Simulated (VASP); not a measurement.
# MgNiGe: structure and properties in VASP, part 3 of 6

What structure and properties does PBEsol give MgNiGe, and how near are they to the measured ones? The start is a cell from a database of measured crystal structures.

VASP 6.6.1; PBEsol, spin-polarised from a ferromagnetic start; plane waves and PAW (Mg, Ni, Ge_d).

Still holding for the runs below: The k-mesh is coarse for a metal.

So far. Step 2 (Full relaxation (PBEsol)): It ends with a largest force of 0.009 eV/Å and a pressure of -0.05 GPa. The volume lies -2.9 % from that of the database's start, which holds the thermal and zero-point expansion of its experiment. The relaxed cell has a, b, c = 6.410, 4.042, 6.855 Å (conventional setting).

## 3. Second relaxation

The basis stayed that of the start cell while the cell moved. A rerun from the cell reached resets it; the error of the finite cutoff stays.

Input file INCAR:

```
SYSTEM = MgNiGe
PREC = Accurate
ENCUT = 410
EDIFF = 1E-06
NELM = 100
ISMEAR = 1
SIGMA = 0.2
LREAL = .FALSE.
ALGO = Normal
GGA = PS
NBANDS = 73
ISPIN = 2
MAGMOM = 0 0 0 0 1 1 1 1 0 0 0 0
LASPH = .TRUE.
LMAXMIX = 4
LORBIT = 11
LWAVE = .FALSE.
LCHARG = .FALSE.
KPAR = 8
IBRION = 2
NSW = 60
ISIF = 3
EDIFFG = -0.01
```

Input file POSCAR:

```
MgNiGe
1.0
    6.4101515334      0.0000000000      0.0000000000
    0.0000000000      4.0424247051      0.0000000000
    0.0000000000      0.0000000000      6.8550232309
Mg Ni Ge
4 4 4
Direct
    0.0031147935      0.2500000000      0.6876048186
    0.4968852065      0.7500000000      0.1876048186
    0.5031147935      0.2500000000      0.8123951814
    0.9968852065      0.7500000000      0.3123951814
    0.3444857054      0.2500000000      0.4446750486
    0.1555142946      0.7500000000      0.9446750486
    0.8444857054      0.2500000000      0.0553249514
    0.6555142946      0.7500000000      0.5553249514
    0.2088010428      0.2500000000      0.1180944017
    0.2911989572      0.7500000000      0.6180944017
    0.7088010428      0.2500000000      0.3819055983
    0.7911989572      0.7500000000      0.8819055983
```

Input file KPOINTS:

```
Automatic mesh
0
Gamma
4 7 4
0 0 0
```

The projector-augmented-wave data sets are Mg, Ni and Ge_d (PBE family, release 64).

Run with:

```console
$ mpirun -np 8 vasp_std
```

Log:

```text
[banner, memory and clock lines left out]
running    8 mpi-ranks, on    1 nodes
 distrk:  each k-point on    1 cores,    8 groups
 distr:  one band on    1 cores,    1 groups

 POSCAR found type information on POSCAR MgNiGe
 POSCAR found :  3 types and      12 ions
 [... a notice as in an earlier step ...]

 [... a notice as in an earlier step ...]

 LDA part: xc-table for (Slater+PW92), standard interpolation
 POSCAR, INCAR and KPOINTS ok, starting setup
 FFT: planning ... GRIDC
 FFT: planning ... GRID_SOFT
 FFT: planning ... GRID
 WAVECAR not read
 entering main loop
       N       E                     dE             d eps       ncg     rms          rms(c)
DAV:   1     0.103116045726E+04    0.10312E+04   -0.36491E+04 13020   0.280E+03
DAV:   2     0.153048102001E+03   -0.87811E+03   -0.82175E+03 10512   0.803E+02
DAV:   3    -0.456967451267E+02   -0.19874E+03   -0.19028E+03 10578   0.210E+02
DAV:   4    -0.615685089535E+02   -0.15872E+02   -0.15694E+02 12269   0.677E+01
DAV:   5    -0.619721343986E+02   -0.40363E+00   -0.40322E+00 11950   0.121E+01    0.261E+01
DAV:   6    -0.770953896726E+02   -0.15123E+02   -0.10679E+02 12712   0.101E+02    0.426E+01
DAV:   7    -0.570265746626E+02    0.20069E+02   -0.37118E+01 12368   0.640E+01    0.807E+00
DAV:   8    -0.562654071640E+02    0.76117E+00   -0.68094E+00 14092   0.210E+01    0.472E+00
DAV:   9    -0.560943528453E+02    0.17105E+00   -0.13776E+00 12366   0.885E+00    0.122E+00
DAV:  10    -0.560960711791E+02   -0.17183E-02   -0.87465E-02 11688   0.228E+00    0.649E-01
DAV:  11    -0.560936351573E+02    0.24360E-02   -0.60069E-03 14395   0.455E-01    0.371E-01
DAV:  12    -0.560931259697E+02    0.50919E-03   -0.10408E-03 12366   0.191E-01    0.237E-01
DAV:  13    -0.560928000149E+02    0.32595E-03   -0.34803E-04 14134   0.169E-01    0.928E-02
DAV:  14    -0.560927735082E+02    0.26507E-04   -0.13335E-04 13995   0.731E-02    0.333E-02
DAV:  15    -0.560927727345E+02    0.77367E-06   -0.10124E-05 10742   0.187E-02    0.162E-02
DAV:  16    -0.560927718813E+02    0.85323E-06   -0.17883E-06  7444   0.106E-02
   1 F= -.56092772E+02 E0= -.56093399E+02  d E =-.560928E+02  mag=    -0.0002
 curvature:   0.00 expect dE= 0.000E+00 dE for cont linesearch  0.000E+00
 trial: gam= 0.00000 g(F)=  0.208E-04 g(S)=  0.229E-04 ort = 0.000E+00 (trialstep = 0.100E+01)
 search vector abs. value=  0.436E-04
 reached required accuracy - stopping structural energy minimisation
```

Wall time 1.8 min (8 MPI ranks of Intel Xeon Platinum 8259CL at 2.50GHz (Skylake/Cascade Lake), shared host); peak memory 4.8 GiB; 14 min of CPU time.

Parts of OUTCAR (step 3):

```text
  LATTYP: Found a simple orthorhombic cell.
 ALAT       =     4.0424247051
 B/A-ratio  =     1.5857194632
 C/A-ratio  =     1.6957701704

 Found     36 irreducible k-points:

   dimension x,y,z NGX =    42 NGY =   28 NGZ =   48
   dimension x,y,z NGXF=    84 NGYF=   56 NGZF=   96

   ENCUT  =  410.0 eV  30.13 Ry    5.49 a.u.  10.58  6.67 11.32*2*pi/ulx,y,z

   NELECT =     104.0000    total number of electrons

 E-fermi :   6.7953

 spin component 1
 k-point     1 :       0.0000    0.0000    0.0000
  band No.  band energies     occupation
    ...
     46       5.1050      1.00000
     47       5.1864      1.00000
     48       5.1896      1.00000
     49       5.3442      1.00000
     50       6.1304      1.00001
     51       7.6314     -0.00000
     52       7.7481     -0.00000
     53       8.0265     -0.00000
     54       8.5134     -0.00000
     55       9.2347     -0.00000
    ...

 k-point     2 :       0.2500    0.0000    0.0000
  band No.  band energies     occupation
    ...
     46       5.0684      1.00000
     47       5.1885      1.00000
     48       5.4880      1.00000
     49       5.5249      1.00000
     50       6.7270      0.77098
     51       6.8985      0.12126
     52       8.2092     -0.00000
     53       8.3141     -0.00000
     54       8.3676     -0.00000
     55       8.6512     -0.00000
    ...

 k-point     3 :       0.5000    0.0000    0.0000
  band No.  band energies     occupation
    ...
     46       5.0130      1.00000
     47       5.4663      1.00000
     48       5.4663      1.00000
     49       6.1115      1.00001
     50       6.1115      1.00001
     51       7.9267     -0.00000
     52       7.9267     -0.00000
     53       8.6990     -0.00000
     54       8.6990     -0.00000
     55       8.8820     -0.00000
    ...

 k-point     4 :       0.0000    0.1429    0.0000
  band No.  band energies     occupation
    ...
     47       5.2365      1.00000
     48       5.3429      1.00000
     49       5.3502      1.00000
     50       6.0164      1.00000
     51       6.7282      0.76685
     52       6.8467      0.28999
     53       7.1689     -0.01196
     54       8.4966     -0.00000
     55       8.9112     -0.00000
     56       9.4003     -0.00000
    ...

  Total        0.0366582      0.0491567      0.0439124      0.0000000      0.0000000      0.0000000
  in kB        0.3306450      0.4433778      0.3960760      0.0000000      0.0000000      0.0000000
  external PRESSURE =       0.3900330 kB  Pullay stress =       0.0000000 kB

  energy-cutoff  :      410.00
  volume of cell :      177.63
      direct lattice vectors                 reciprocal lattice vectors
     6.410151533  0.000000000  0.000000000     0.156002552  0.000000000  0.000000000
     0.000000000  4.042424705  0.000000000     0.000000000  0.247376284  0.000000000
     0.000000000  0.000000000  6.855023231     0.000000000  0.000000000  0.145878426

 POSITION                                       TOTAL-FORCE (eV/Angst)
 -----------------------------------------------------------------------------------
      0.01997      1.01061      4.71355        -0.000279     -0.000000      0.008680
      3.18511      3.03182      1.28604         0.000279      0.000000      0.008680
      3.22504      1.01061      5.56899        -0.000279     -0.000000     -0.008680
      6.39019      3.03182      2.14148         0.000279     -0.000000     -0.008680
      2.20821      1.01061      3.04826         0.000995     -0.000000     -0.005532
      0.99687      3.03182      6.47577        -0.000995     -0.000000     -0.005532
      5.41328      1.01061      0.37925         0.000995      0.000000      0.005532
      4.20195      3.03182      3.80677        -0.000995      0.000000      0.005532
      1.33845      1.01061      0.80954        -0.000337      0.000000     -0.000667
      1.86663      3.03182      4.23705         0.000337      0.000000     -0.000667
      4.54352      1.01061      2.61797        -0.000337      0.000000      0.000667
      5.07171      3.03182      6.04548         0.000337      0.000000      0.000667
 -----------------------------------------------------------------------------------
    total drift:                                0.000000      0.000000     -0.000000

  FREE ENERGIE OF THE ION-ELECTRON SYSTEM (eV)
  ---------------------------------------------------
  free  energy   TOTEN  =       -56.0927718813 eV

  energy  without entropy=      -56.0946521691  energy(sigma->0) =      -56.09339864

 total charge
# of ion       s       p       d       tot
------------------------------------------
    1        0.170   0.154   0.034   0.359
    2        0.170   0.154   0.034   0.359
    3        0.170   0.154   0.034   0.359
    4        0.170   0.154   0.034   0.359
    5        0.482   0.503   8.434   9.419
    6        0.482   0.503   8.434   9.419
    7        0.482   0.503   8.434   9.419
    8        0.482   0.503   8.434   9.419
    9        1.128   1.300  10.061  12.488
   10        1.128   1.300  10.061  12.488
   11        1.128   1.300  10.061  12.488
   12        1.128   1.300  10.061  12.488
--------------------------------------------------
tot          7.119   7.827  74.116  89.062

 magnetization (x)
# of ion       s       p       d       tot
------------------------------------------
    1        0.000   0.000   0.000   0.000
    2        0.000   0.000   0.000   0.000
    3        0.000   0.000   0.000   0.000
    4        0.000   0.000   0.000   0.000
    5       -0.000  -0.000  -0.000  -0.000
    6       -0.000  -0.000  -0.000  -0.000
    7       -0.000  -0.000  -0.000  -0.000
    8       -0.000  -0.000  -0.000  -0.000
    9       -0.000   0.000   0.000   0.000
   10       -0.000   0.000   0.000   0.000
   11       -0.000   0.000   0.000   0.000
   12       -0.000   0.000   0.000   0.000
--------------------------------------------------
tot         -0.000   0.000  -0.000  -0.000

[... 5 parts as in an earlier step ...]

[... 10 further parts left out ...]
```

CONTCAR:

```
MgNiGe
   1.00000000000000
     6.4101515333999997    0.0000000000000000    0.0000000000000000
     0.0000000000000000    4.0424247051000002    0.0000000000000000
     0.0000000000000000    0.0000000000000000    6.8550232308999997
  Mg              Ni              Ge
     4     4     4
Direct
     0.0031147935000035    0.2500000000000000    0.6876048186000006
     0.4968852064999965    0.7500000000000000    0.1876048186000006
     0.5031147935000035    0.2500000000000000    0.8123951813999994
     0.9968852064999965    0.7500000000000000    0.3123951813999994
     0.3444857053999968    0.2500000000000000    0.4446750485999971
     0.1555142946000032    0.7500000000000000    0.9446750485999971
     0.8444857053999968    0.2500000000000000    0.0553249514000029
     0.6555142946000032    0.7500000000000000    0.5553249514000029
     0.2088010427999976    0.2500000000000000    0.1180944016999987
     0.2911989572000024    0.7500000000000000    0.6180944016999987
     0.7088010427999976    0.2500000000000000    0.3819055983000013
     0.7911989572000024    0.7500000000000000    0.8819055983000013
```

Little changed from the start: no atom moved by 0.005 Å and no cell edge by 0.1 %.

Numbers from this step:

```yaml
free_energy_toten: -56.0928 eV
energy_at_zero_smearing: -56.0934 eV
pressure: 0.03900 GPa
scf_cycles_over_all_ionic_steps: 16
```

It ends with a largest force of 0.009 eV/Å and a pressure of 0.04 GPa. The volume moved by under 0.01 %: the run met its threshold at the first step.

(Part 3 of 6 ends here.)

[Lines on the potential files, build, host, timing and source positions are cut from VASP's logs without a mark.]

[Logs are printed without paths, hosts, clocks, repeated set-up lines and the standing remarks that a program may print on its own settings, such as how far it seeks lower states.]

[Hosts, paths, dates, database ids (printed as entryN), source tags and the programs' standing remarks are cut or masked in the printed files.]

[A measured line is paired with the nearest computed mode of its activity, which favours agreement.]

[In band tables of VASP the shares of atoms and orbitals are scaled to a sum of 1 inside the atoms' spheres.]
